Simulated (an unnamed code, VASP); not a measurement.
# CaMoO4 (I4_1/a): VASP beside the unnamed code, part 2 of 2

Wanted: the spread between two codes on one cell, functional and k mesh. The cell is taken from a series of runs on this material, whose earlier steps may have relaxed, scaled, displaced or heated it; both programs get it as it stands.

VASP 6.6.1 and the unnamed code.

So far. Step 2 (VASP: single point, PBE0 form with 24.5 % exact …): The run ends at a pressure of 2.73 GPa, with forces up to 0.12 eV/Å.

## 3. The unnamed code: single point, PBE0 form with 24.5 % exact exchange

Level of this step: the unnamed code beside VASP: Kohn-Sham DFT, plane waves, PBE0 form with 24.5 % exact exchange (unnamed code).

The unnamed code runs on its default PAW (the set named soft_2) files.

The same cell, functional and mesh now go to the unnamed code.

input.yaml

```yaml
crystal:
  lattice:
    - [-2.602665485, 2.602665485, 5.65248748]
    - [2.602665485, -2.602665485, 5.65248748]
    - [2.602665486667, 2.602665486667, -5.65248748]
  atoms:
    - { symbol: Ca, position: [0.5000252526535, 0.5000060361517, -2.713519120093e-05] }
    - { symbol: Ca, position: [0.2499747473465, 0.7499939638483, 0.5000271351912] }
    - { symbol: Mo, position: [-3.212563272853e-05, -6.881530405497e-05, -6.238654083498e-05] }
    - { symbol: Mo, position: [0.7500321256327, 0.2500688153041, 0.5000623865408] }
    - { symbol: O, position: [0.1577186138118, 0.7665416693003, 0.09317225990436] }
    - { symbol: O, position: [0.8145396972084, 0.4077203819018, 0.8911512247306] }
    - { symbol: O, position: [0.516588932237, 0.9234922794354, 0.1089084676326] }
    - { symbol: O, position: [0.6733920657116, 0.06449698390404, 0.9067814758342] }
    - { symbol: O, position: [0.07660793428835, 0.185503016096, 0.5932185241658] }
    - { symbol: O, position: [0.233411067763, 0.3265077205646, 0.3910915323674] }
    - { symbol: O, position: [0.5922813861882, 0.4834583306997, 0.4068277400956] }
    - { symbol: O, position: [0.9354603027916, 0.8422796180982, 0.6088487752694] }
basis:
  ecutwfc: 420.0
  ecutrho_ratio: 4
  xc_grid: 2
  fft_grid_basis: typed
  precision: f64
kpoints:
  mp_grid: { grid: [2, 2, 3] }
  band_path: { path: [VBM, CBM], npoints: 1 }
hamiltonian:
  xc: { exchange: pbe, correlation: pbe, exx: { coeff: 0.245 } }
  pseudopotentials: { kind: paw }
scf:
  max_iter: 100
  occupations: { method: fixed }
output:
  forces: true
checkpoint:
  write: "../host.hyb.run"
  compress: false
  write_wavefunctions: true
  write_every: 100000
```

Command:

```
$ dft run input.yaml --threads 32 --pin off --max-ram 84787MiB --backend cuda --events-out ev --progress --plain --runs-dir out --max-vram 78GiB
```

Numbers of over 12 decimals in the logs are rounded to 6 here.

Output:

```text
Engine: dft, aarch64-unknown-linux-gnu
Pseudopotentials: kind: paw
Pseudopotential: Ca, paw, valence charge 10, recommended cutoff 420 eV (normal), Ca.paw
Pseudopotential: Mo, paw, valence charge 14, recommended cutoff 420 eV (normal), Mo.paw
Pseudopotential: O, paw, valence charge 6, recommended cutoff 420 eV (normal), O.paw
Functional definition: unnamed
  parameter a_1 = 0.245
  exchange = (1 - a_1)*pbe_x + a_1*exact_x
  correlation = pbe_c
davidson cushion auto → on  (no smearing: the cushion is to keep the highest requested band from converging to the state above it; pin scf.eigensolver.cushion to override)
device memory: the entry about to start is reckoned to put 10.0 GiB on a device that reports 153.5 GiB free (of which the cap on the GPU budget leaves the run 78.0 GiB)
GPU FFT provider: cuFFT
GPU libraries: cuBLAS 13.8.1, cuFFT 12.4.0, cuSOLVER 12.3.2
Crystal: 12 atoms, lattice volume = 153.157 Å³
Basis set: ecut = 420 eV, 3043 PW (Γ), exchange–correlation on 96×96×96 points (8 copies of the dense FFT grid, shifted against one another)
Bands: 60, of which v1, the nominal top of the filled ones, is band 48 counted from 1 (47 counted from 0)
Symmetry: 2 space group operations
Space group: P-1 (ITA 2), of the structure as read, at distance tolerance 5.4e-5 Å
k-points: 8 of 12
Non-local potential: Ca, projectors of the file, l = 0: 3, l = 1: 2, l = 2: 2
Non-local potential: Mo, projectors of the file, l = 0: 3, l = 1: 2, l = 2: 2, l = 3: 1
Non-local potential: O, projectors of the file, l = 0: 2, l = 1: 2, l = 2: 1
PAW form: soft (Blöchl's): semilocal exchange-correlation on the pseudo side does not see the compensation charge
PAW frozen core: Ca, regenerated for the run's functional, and the local potential with it (the file was generated under x = pbe(κ = 0.804, μ = 0.219515), c = pbe(β = 0.066725))
PAW frozen core: Mo, regenerated for the run's functional, and the local potential with it (the file was generated under x = pbe(κ = 0.804, μ = 0.219515), c = pbe(β = 0.066725))
PAW frozen core: O, regenerated for the run's functional, and the local potential with it (the file was generated under x = pbe(κ = 0.804, μ = 0.219515), c = pbe(β = 0.066725))
PAW one-centre angular grid: Ca, 110 points (default); XC on 64 Gauss nodes
PAW one-centre angular grid: Mo, 590 points (default); XC on 64 Gauss nodes
PAW one-centre angular grid: O, 110 points (default); XC on 64 Gauss nodes
Initial density: superposition of atomic densities (neutral atoms: chi_scale 0, normalization atom), corrected by the library's trained network
Initial wavefunctions: pseudopotential atomic-orbital guess
GPU buffer pool allocated for 110592 grid points (all kernels)
GPU transforms: local potential and band sums: pruned to the plane-wave sphere, on 45×45×45
Functional: x = pbe(κ = 0.804, μ = 0.219515), c = pbe(β = 0.066725), warm-up for x = 0.755 pbe(κ = 0.804, μ = 0.219515) + 0.245 exact, c = pbe(β = 0.066725)
SCF iter   1: F=—  HF=-18095.932692 eV  |Δ(HF+E_count)|=         —  Δρ=1.55e-3  dr2=1.53e-3  Hψ=2503
preconditioner: auto → none  [insulator: Δε(μ)=3.579 eV  Ē_g=13.571 eV  n_scr=36 (ndim 8)  ℏωp=26.2 eV  f_vac=0.039]
SCF iter   2: F=—  HF=-18095.936422 eV  |Δ(HF+E_count)|=   3.73e-3  Δρ=1.16e-3  dr2=2.09e-3  Hψ=1806
SCF iter   3: F=-18095.936300 eV  HF=-18095.936521 eV  |Δ(HF+E_count)|=   9.88e-5  Δρ=6.68e-4  dr2=6.59e-4  Hψ=1288
SCF 1 stopped early in 3 iterations: F = -18095.936300 eV  dr2 = 6.59e-4
  greatest PAW one-centre occupation: 0.999 electrons in one spin orbital (limit 2), on the Mo atom at site 3 (counted from 0), in its partial waves of l = 0
device memory: the entry about to start is reckoned to put 10.6 GiB (of the 10.8 GiB reckoned in all, the device holds 0.1 GiB already) on a device that reports 153.4 GiB free (of which the cap on the GPU budget leaves the run 77.9 GiB)
GPU FFT provider: cuFFT
GPU libraries: cuBLAS 13.8.1, cuFFT 12.4.0, cuSOLVER 12.3.2
Initial density: handed on by an earlier stage of this run
Initial wavefunctions: those handed on with the density
GPU buffer pool allocated for 110592 grid points (all kernels)
GPU transforms: local potential and band sums: pruned to the plane-wave sphere, on 45×45×45
Functional: x = 0.755 pbe(κ = 0.804, μ = 0.219515) + 0.245 exact, c = pbe(β = 0.066725)
Exchange kernel: α = 0.2450, full range, Wigner–Seitz truncation, v(0) = 5191.1795 eV·Å³, q-mesh 2×2×3, nearest image of the exchange supercell L = 12.40 Å, pair-density grid 32×32×32, without the augmentation charges, whose exchange is taken in its separable form by FFT convolution over the k-point mesh (sized by the pseudopotential files, 36×40×30 at the most), smooth part of the exact exchange by density-matrix co
Frozen-core exchange: fock
SCF iter   1: F=—  HF=-18099.580980 eV  |Δ(HF+E_count)|=         —  Δρ=1.85e-2  dr2=9.41e-1  Hψ=2410
preconditioner: auto → none  [insulator: Δε(μ)=6.183 eV  Ē_g=16.770 eV  n_scr=36 (ndim 8)  ℏωp=26.2 eV  f_vac=0.039]
SCF iter   2: F=—  HF=-18099.580073 eV  |Δ(HF+E_count)|=   9.07e-4  Δρ=2.18e-2  dr2=1.06e0  Hψ=2169
SCF iter   3: F=—  HF=-18099.368315 eV  |Δ(HF+E_count)|=   2.12e-1  Δρ=3.71e-3  dr2=1.69e-2  Hψ=1941
SCF iter   4: F=—  HF=-18099.422678 eV  |Δ(HF+E_count)|=   5.44e-2  Δρ=1.99e-3  dr2=7.28e-3  Hψ=1569
[...]
SCF 3 converged in 8 iterations: F = -18099.422117 eV  dr2 = 3.33e-9
  Residual-converged pass: ⟨swp⟩=2.0  Hψ=959  notcnv=0  max |occ|·‖R‖ = 7.4e-7 eV (tolerance 1.1e-6 eV)  dr2=3.34e-9  dr2_onsite=1.77e-10  max |Δocc| = 0.0e0
hybrid outer 2: dexx = +4.045e-6 eV, tail = 6.96e-8 eV, Δε = 2.09e-3 eV (about 5.22e-5 eV left of the loop's levels), ΔF = 2.52e-2 eV/Å (tail 2.78e-3)
GPU FFT provider: cuFFT
GPU libraries: cuBLAS 13.8.1, cuFFT 12.4.0, cuSOLVER 12.3.2
GPU buffer pool allocated for 110592 grid points (all kernels)
GPU transforms: local potential and band sums: pruned to the plane-wave sphere, on 45×45×45
Exchange kernel: α = 0.2450, full range, Wigner–Seitz truncation, v(0) = 5191.1795 eV·Å³, q-mesh 2×2×3, nearest image of the exchange supercell L = 12.40 Å, pair-density grid 32×32×32, without the augmentation charges, whose exchange is taken in its separable form by FFT convolution over the k-point mesh (sized by the pseudopotential files, 36×40×30 at the most), smooth part of the exact exchange by density-matrix co
Frozen-core exchange: fock
SCF iter   1: F=—  HF=-18099.422118 eV  |Δ(HF+E_count)|=         —  Δρ=4.08e-6  dr2=1.16e-8  Hψ=1257
preconditioner: auto → none  [insulator: Δε(μ)=5.767 eV  Ē_g=16.534 eV  n_scr=36 (ndim 8)  ℏωp=26.2 eV  f_vac=0.042]
SCF iter   2: F=-18099.422118 eV  HF=-18099.422118 eV  |Δ(HF+E_count)|=   1.86e-9  Δρ=1.18e-6  dr2=1.50e-9  Hψ=1385
SCF 4 converged in 2 iterations: F = -18099.422118 eV  dr2 = 1.50e-9
  Residual-converged pass: ⟨swp⟩=3.0  Hψ=1110  notcnv=0  max |occ|·‖R‖ = 7.5e-7 eV (tolerance 7.8e-7 eV)  dr2=1.51e-9  dr2_onsite=7.99e-11  max |Δocc| = 0.0e0
hybrid outer 3: dexx = +2.842e-9 eV, tail = 3.23e-9 eV, Δε = 1.10e-4 eV (about 2.46e-5 eV left of the loop's levels), ΔF = 1.29e-4 eV/Å (tail 5.10e-4)
device memory: the entry about to start is reckoned to put 2.2 GiB on a device that reports 153.4 GiB free (of which the cap on the GPU budget leaves the run 78.0 GiB)
NSCF: frozen V_eff on 112 k-points, pencils in batches of 32, up to order 264
device memory: the entry about to start is reckoned to put 2.2 GiB on a device that reports 153.4 GiB free (of which the cap on the GPU budget leaves the run 78.0 GiB)
NSCF: frozen V_eff on 112 k-points, pencils in batches of 32, up to order 264
device memory: the entry about to start is reckoned to put 2.2 GiB on a device that reports 153.6 GiB free (of which the cap on the GPU budget leaves the run 78.0 GiB)
NSCF: frozen V_eff on 112 k-points, pencils in batches of 32, up to order 264
device memory: the entry about to start is reckoned to put 2.1 GiB on a device that reports 153.4 GiB free (of which the cap on the GPU budget leaves the run 78.0 GiB)
NSCF: frozen V_eff on 95 k-points, pencils in batches of 32, up to order 264
device memory: the entry about to start is reckoned to put 1.4 GiB on a device that reports 153.4 GiB free (of which the cap on the GPU budget leaves the run 78.0 GiB)
NSCF: frozen V_eff on 11 k-points
device memory: the entry about to start is reckoned to put 1.5 GiB on a device that reports 153.4 GiB free (of which the cap on the GPU budget leaves the run 78.0 GiB)
NSCF: frozen V_eff on 21 k-points
device memory: the entry about to start is reckoned to put 1.4 GiB on a device that reports 153.4 GiB free (of which the cap on the GPU budget leaves the run 78.0 GiB)
NSCF: frozen V_eff on 13 k-points
device memory: the entry about to start is reckoned to put 1.4 GiB on a device that reports 153.5 GiB free (of which the cap on the GPU budget leaves the run 78.0 GiB)
NSCF: frozen V_eff on 2 k-points
hybrid SCF converged: 3 outer / 17 inner (+3 warm-up), last move |dexx| = 2.84e-9 eV, tail = 3.23e-9 eV
Stability not checked: this state was not tested for a lower state beside it, because the functional holds exact exchange (a hybrid, or Hartree-Fock), whose exchange loop this test does not read (fock_operator; see scf.lower_state_search)
Free energy (F): -18099.422118 eV
Frozen-core exchange: fock
Harris-Foulkes:  -18099.422118 eV  (|F-HF|=6.91e-10)
Internal energy: -18099.422118 eV  (E = F + TS)
E sigma→0 (E₀):  -18099.422118 eV
Fermi energy:    5.732438 eV
--- Per-component energies (eV) ---
  E_band       = -955.967190
  E_kinetic    = 2844.973584
  E_local      = -6764.355178  (includes V_loc(G=0)·N_el)
  E_nonlocal   = 778.786739
  E_hartree    = 2333.094302
  E_xc         = -956.949178
  E_vxc        = -1205.999818  (∫ρ·V_xc dr)
  E_exx        = -328.634341  (= α·E_x^exact, valence–valence)
  E_paw        = -9331.961223  (= ΣΔE_a)
  E_vpaw       = -618.312262  (= ΣTr[D̂ρ^β])
  E_aug_tail   = 0.019653  (compensation charges beyond the density's cutoff)
  E_ewald      = -6673.066692
  E_core_change = -1.329784  (= ΣΔE_core)
  E_smearing   = -0.000000  (= −TS)
  E_closure    = -0.000000  (closes the sum)
  Σ components = -18099.422118   (vs F -18099.422118, Δ=-7.28e-12)
--- Forces (eV/Å), atoms counted from 1 ---
  atom   1  Ca     0.00016137    -0.00070432     0.00045558
  atom   2  Ca    -0.00016137     0.00070432    -0.00045558
  atom   3  Mo     0.00130492    -0.00009287    -0.00067333
  atom   4  Mo    -0.00130492     0.00009287     0.00067333
  atom   5  O     -0.00210194    -0.01199766    -0.01420241
  atom   6  O     -0.01049773     0.00221330    -0.01422561
  [... 6 more lines of this table ...]
  max |Σ_I F_I| component: 0.00e0 eV/Å
--- Band table (eV; the first three rows and the last of 8) ---
  k-point 0: bands = ["-58.6655", "-58.6625", "-34.2941", "-34.2759", "-31.6371", "-31.6370", "-31.6277", "-31.6275", "-31.5907", "-31.5467", "-14.3273", "-14.0865", "-14.0862", "-14.0780", "-14.0776"
  k-point 1: bands = ["-58.6647", "-58.6632", "-34.2898", "-34.2804", "-31.6374", "-31.6351", "-31.6337", "-31.6297", "-31.5764", "-31.5550", "-14.3095", "-14.1998", "-14.1819", "-14.0987", "-13.9858"
  k-point 2: bands = ["-58.6647", "-58.6632", "-34.2900", "-34.2805", "-31.6410", "-31.6375", "-31.6310", "-31.6233", "-31.5774", "-31.5560", "-14.3566", "-14.3061", "-14.1706", "-14.0263", "-13.9579"
  k-point 7: bands = ["-58.6640", "-58.6639", "-34.2853", "-34.2852", "-31.6438", "-31.6437", "-31.6218", "-31.6217", "-31.5677", "-31.5676", "-14.3165", "-14.2935", "-14.1680", "-14.1010", "-13.9150"
  guard bands above this table: 6 of the run's 60 bands. The solve was not asked for them (output.publish_guard_bands: true or output.eigenvalues: true publishes all)
```

The job ended after 3.2 min (1 × NVIDIA GB200 (shared by up to 2 runs) with 32 threads of Arm Neoverse V2, shared host; peak memory 1.7 GiB).

The column dr2 measures how far the density is from self-consistency, as an energy; F and HF (Harris–Foulkes) agree once it is small.

## 4. Side by side

Known differences besides the potentials themselves: exact exchange at q = 0 is treated differently, which shows on coarse meshes; VASP keeps PBE cores, the unnamed code makes them for the functional; fixed occupations in the unnamed code, narrow Gaussian smearing in VASP; the cutoff is 420 eV in the unnamed code and 520 eV in VASP; VASP takes a coarser grid for exact exchange (PRECFOCK = Fast). Total energies have different zeros and are not compared.

The two programs side by side:

| quantity | unnamed code | VASP | difference |
| --- | --- | --- | --- |
| gap on the k mesh (eV) | 5.767 | 5.774 | -0.007 |

Forces on 7 of the 12 atoms, those with the largest forces and the largest differences (eV/Å; atoms numbered as in POSCAR):

| atom | unnamed code x, y, z | VASP x, y, z |
| --- | --- | --- |
| O5 | -0.002, -0.012, -0.014 | -0.057, 0.067, -0.086 |
| O6 | -0.010, 0.002, -0.014 | 0.068, 0.058, -0.085 |
| O7 | 0.013, -0.003, -0.014 | -0.065, -0.059, -0.085 |
| O9 | -0.003, -0.011, 0.013 | -0.057, 0.067, 0.084 |
| O10 | -0.013, 0.003, 0.014 | 0.065, 0.059, 0.085 |
| O11 | 0.002, 0.012, 0.014 | 0.057, -0.067, 0.086 |
| O12 | 0.010, -0.002, 0.014 | -0.068, -0.058, 0.085 |

The forces differ by 56 meV/Å r.m.s., where the r.m.s. force is 0.009 eV/Å in the unnamed code and 0.058 eV/Å in VASP: the atoms lie near their places of rest in the unnamed code, so a percentage would say little (all taken over all components). A gap on the mesh is an upper bound, since the band edges may lie between its points.

## 5. Outcome

| Quantity | Value |
| --- | --- |
| r.m.s. force difference (single point, PBE0 form with 24.5 % exact exchange) | 56 meV/Å |

The r.m.s. force difference is 56 meV/Å (single point, PBE0 form with 24.5 % exact exchange), beyond the 12 meV/Å picked in this series as the mark of a large difference. What causes the difference of the single point, PBE0 form with 24.5 % exact exchange pair stays open here. Such differences can come from data sets, numerical settings and the points named under the comparisons, not from the functional's error against experiment.

[Lines on the potential files, build, host, timing and source positions are cut from VASP's logs without a mark.]

[Logs are printed without paths, hosts, clocks, repeated set-up lines and the standing remarks that a program may print on its own settings, such as how far it seeks lower states.]

[Hosts, paths, dates, database ids (printed as entryN), source tags and the programs' standing remarks are cut or masked in the printed files.]

[VASP runs that did not converge can be left out without a line of their own.]
